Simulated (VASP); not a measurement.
# Te2Pd (Merenskyite): input slips in a relaxation and what they do, part 2 of 2

Aim: see how common mistakes in a VASP relaxation show up, on Te2Pd (Merenskyite). The starting structure is a measured crystal structure from the Crystallography Open Database.

VASP 6.6.1.

Results so far: reference 23.81 Å³ an atom; a smearing far too wide 25.66 Å³ an atom.

The database entry behind the starting cell has ideal inner coordinates that were not refined, so it need not match the best structure at ambient conditions.

### Step 5. Relaxation with too few electronic steps

Level of this step: PBEsol; plane waves and PAW (Te, Pd) (VASP).

A slip made on purpose: too few electronic steps. Against step 2 the input has NELM = 4 (also changed: NSW).

Contents of INCAR:

```
SYSTEM = Te2Pd
PREC = Accurate
ENCUT = 450
EDIFF = 1E-06
NELM = 4
ISMEAR = 1
SIGMA = 0.1
LREAL = .FALSE.
ALGO = Normal
GGA = PS
NBANDS = 17
LORBIT = 11
LWAVE = .FALSE.
LCHARG = .FALSE.
KPAR = 2
IBRION = 2
NSW = 30
ISIF = 3
EDIFFG = -0.01
```

Contents of POSCAR:

```
Te2Pd
1.0
    4.0365000000      0.0000000000      0.0000000000
   -2.0182500000      3.4957115424      0.0000000000
    0.0000000000      0.0000000000      5.1262000000
Te Pd
2 1
Direct
    0.6666666667      0.3333333333      0.7500000000
    0.3333333333      0.6666666667      0.2500000000
    0.0000000000      0.0000000000      0.0000000000
```

Contents of KPOINTS:

```
Automatic mesh
0
Gamma
8 8 6
0 0 0
```

PAW data sets: Te and Pd (PBE family, release 64).

Launch:

```console
mpirun -np 2 vasp_std
```

The program printed:

```text
[... set-up lines as in an earlier step ...]
 entering main loop
       N       E                     dE             d eps       ncg     rms          rms(c)
[... 4 cycles as in an earlier step ...]
 -----------------------------------------------------------------------------
|                                                                             |
|           W    W    AA    RRRRR   N    N  II  N    N   GGGG   !!!           |
|           W    W   A  A   R    R  NN   N  II  NN   N  G    G  !!!           |
|           W    W  A    A  R    R  N N  N  II  N N  N  G       !!!           |
|           W WW W  AAAAAA  RRRRR   N  N N  II  N  N N  G  GGG   !            |
|           WW  WW  A    A  R   R   N   NN  II  N   NN  G    G                |
|           W    W  A    A  R    R  N    N  II  N    N   GGGG   !!!           |
|                                                                             |
|     The electronic self-consistency was not achieved in the given           |
|     number of steps (NELM). The forces and other quantities evaluated       |
[...]
N       E                     dE             d eps       ncg     rms          rms(c)
 -----------------------------------------------------------------------------
|                                                                             |
|     EEEEEEE  RRRRRR   RRRRRR   OOOOOOO  RRRRRR      ###     ###     ###     |
|     E        R     R  R     R  O     O  R     R     ###     ###     ###     |
|     E        R     R  R     R  O     O  R     R     ###     ###     ###     |
|     EEEEE    RRRRRR   RRRRRR   O     O  RRRRRR       #       #       #      |
|     E        R   R    R   R    O     O  R   R                               |
|     E        R    R   R    R   O     O  R    R      ###     ###     ###     |
|     EEEEEEE  R     R  R     R  OOOOOOO  R     R     ###     ###     ###     |
|                                                                             |
|     ERROR FEXCP: supplied Exchange-correletion table                        |
|      is too small, maximal index : 4245                                     |
|                                                                             |
|       ---->  I REFUSE TO CONTINUE WITH THIS SICK JOB ... BYE!!! <----       |
|                                                                             |
 -----------------------------------------------------------------------------

1
1
```

Elapsed: 4.5 min, on 2 MPI ranks of AMD EPYC 7R43, shared host.

VASP stopped with this message: “ERROR FEXCP: supplied Exchange-correletion table is too small, maximal index : 4245”.

### Step 6. Relaxation with a k mesh far too coarse

A slip made on purpose: a k mesh far too coarse. Against step 2 the input has a 2×2×2 mesh (also changed: NELM, NCORE and KPAR).

Edit INCAR of step 5 so:

```diff
@@ -4,3 +4,3 @@
 EDIFF = 1E-06
-NELM = 4
+NELM = 60
 ISMEAR = 1
@@ -14,5 +14,5 @@
 LCHARG = .FALSE.
-KPAR = 2
+NCORE = 2
 IBRION = 2
-NSW = 30
+NSW = 50
 ISIF = 3
```

POSCAR is that of step 5.

Contents of KPOINTS:

```
Automatic mesh
0
Gamma
2 2 2
0 0 0
```

Launch:

```console
mpirun -np 2 vasp_std
```

The program printed:

```text
[banner, memory and clock lines left out]
running    2 mpi-ranks, on    1 nodes
[...]
[... a notice as in an earlier step ...]

 LDA part: xc-table for (Slater+PW92), standard interpolation
 POSCAR, INCAR and KPOINTS ok, starting setup
[...]
entering main loop
       N       E                     dE             d eps       ncg     rms          rms(c)
DAV:   1     0.104113150714E+03    0.10411E+03   -0.84877E+03   136   0.961E+02
DAV:   2    -0.991098829844E+01   -0.11402E+03   -0.11063E+03   180   0.201E+02
DAV:   3    -0.140066861094E+02   -0.40957E+01   -0.40802E+01   149   0.400E+01
DAV:   4    -0.140613403946E+02   -0.54654E-01   -0.54648E-01   148   0.505E+00
[...]
DAV:  11    -0.134713119924E+02   -0.11852E-04   -0.48636E-05   148   0.400E-02    0.547E-02
DAV:  12    -0.134713095998E+02    0.23926E-05   -0.72313E-06   137   0.238E-02    0.179E-02
DAV:  13    -0.134713103895E+02   -0.78968E-06   -0.97372E-07    93   0.674E-03
   1 F= -.13471310E+02 E0= -.13469008E+02  d E =-.134713E+02
[... from here on, the cycles between the ionic steps are left out ...]
   2 F= -.13528644E+02 E0= -.13525802E+02  d E =-.573337E-01
   3 F= -.13554931E+02 E0= -.13552255E+02  d E =-.836210E-01
   4 F= -.13642257E+02 E0= -.13639195E+02  d E =-.873252E-01
   5 F= -.13732758E+02 E0= -.13729647E+02  d E =-.177827E+00
   6 F= -.13736242E+02 E0= -.13733131E+02  d E =-.181311E+00
   7 F= -.13727528E+02 E0= -.13724419E+02  d E =0.871392E-02
   8 F= -.13739773E+02 E0= -.13736662E+02  d E =-.353135E-02
   9 F= -.13739771E+02 E0= -.13736660E+02  d E =-.352898E-02
  10 F= -.13739811E+02 E0= -.13736700E+02  d E =-.403349E-04
 trial-energy change:   -0.000040  1 .order   -0.000044   -0.000080   -0.000007
 step:   1.3373(harm=  1.3373)  dis= 0.00048  next Energy=   -13.739815 (dE=-0.443E-04)
 reached required accuracy - stopping structural energy minimisation
```

Elapsed: 39 s, on 2 MPI ranks; peak memory 0.22 GiB.

From OUTCAR (step 6):

```text
  Total        0.0055993      0.0055993      0.0045906      0.0000000     -0.0000000      0.0000000
  in kB        0.1085789      0.1085789      0.0890185      0.0000000     -0.0000000      0.0000000
  external PRESSURE =       0.1020588 kB  Pullay stress =       0.0000000 kB

 POSITION                                       TOTAL-FORCE (eV/Angst)
 -----------------------------------------------------------------------------------
      2.00121      1.15540      4.62313        -0.000000     -0.000000      0.005157
     -0.00000      2.31080      1.33247         0.000000      0.000000     -0.005157
      0.00000      0.00000      0.00000         0.000000      0.000000      0.000000
 -----------------------------------------------------------------------------------
    total drift:                               -0.000000      0.000000      0.000000

  FREE ENERGIE OF THE ION-ELECTRON SYSTEM (eV)
  ---------------------------------------------------
  free  energy   TOTEN  =       -13.7398113247 eV

  energy  without entropy=      -13.7304773531  energy(sigma->0) =      -13.73670000

[... 1 part as in an earlier step ...]

[... 3 further parts left out ...]
[key lines of the parts left out:]
E-fermi :   7.0704
```

With a k mesh far too coarse the cell ends at 27.541 Å³ an atom, +15.67 % from the reference, a by -1.0 % and c by +18.0 %; the bulk modulus is 33.4 GPa against 67.0 GPa.

### Step 7. The runs compared

| run | ended | volume (Å³/atom) | change (%) | bulk modulus (GPa) | pressure left (GPa) | core minutes |
| --- | --- | --- | --- | --- | --- | --- |
| reference | converged | 23.811 | - | 67.0 | 0.06 | 11.7 |
| a smearing far too wide | converged | 25.664 | 7.78 | 42.6 | -0.01 | 10.2 |
| too few ionic steps | not converged | - | - | - | - | 2.07 |
| too few electronic steps | stopped by VASP | - | - | - | - | 8.97 |
| a k mesh far too coarse | converged | 27.541 | 15.67 | 33.4 | 0.01 | 1.3 |

Core minutes are wall time times ranks, summed over the relaxations behind a row (those for a bulk modulus apart), on shared hosts.

### Step 8. Summary of results

```
volume of the reference                               : 23.81 Å³/atom
volume against the reference, a smearing far too wide : +7.78 %
volume against the reference, a k mesh far too coarse : +15.67 %
run with too few ionic steps                          : not converged
run with too few electronic steps                     : stopped by VASP
```

VASP stopped by itself in the run with too few electronic steps. The run with too few ionic steps didn't converge. Finished, but with signs in the output that stand out against the reference: a smearing far too wide, with the volume changed by +7.8 %, a by +0.3 % and c by +7.2 % (signs: 7.1 GPa at the first ionic step (reference: 2.4 GPa) and a large entropy term in the energy); a k mesh far too coarse, with the volume changed by +15.7 %, a by -1.0 % and c by +18.0 % (signs: 5.0 GPa at the first ionic step (reference: 2.4 GPa)). Further runs on this material are not shown.

[Lines on the potential files, build, host, timing and source positions are cut from VASP's logs without a mark.]

[Logs are printed without paths, hosts, clocks, repeated set-up lines and the standing remarks that a program may print on its own settings, such as how far it seeks lower states.]

[Hosts, paths, dates, database ids (printed as entryN), source tags and the programs' standing remarks are cut or masked in the printed files.]
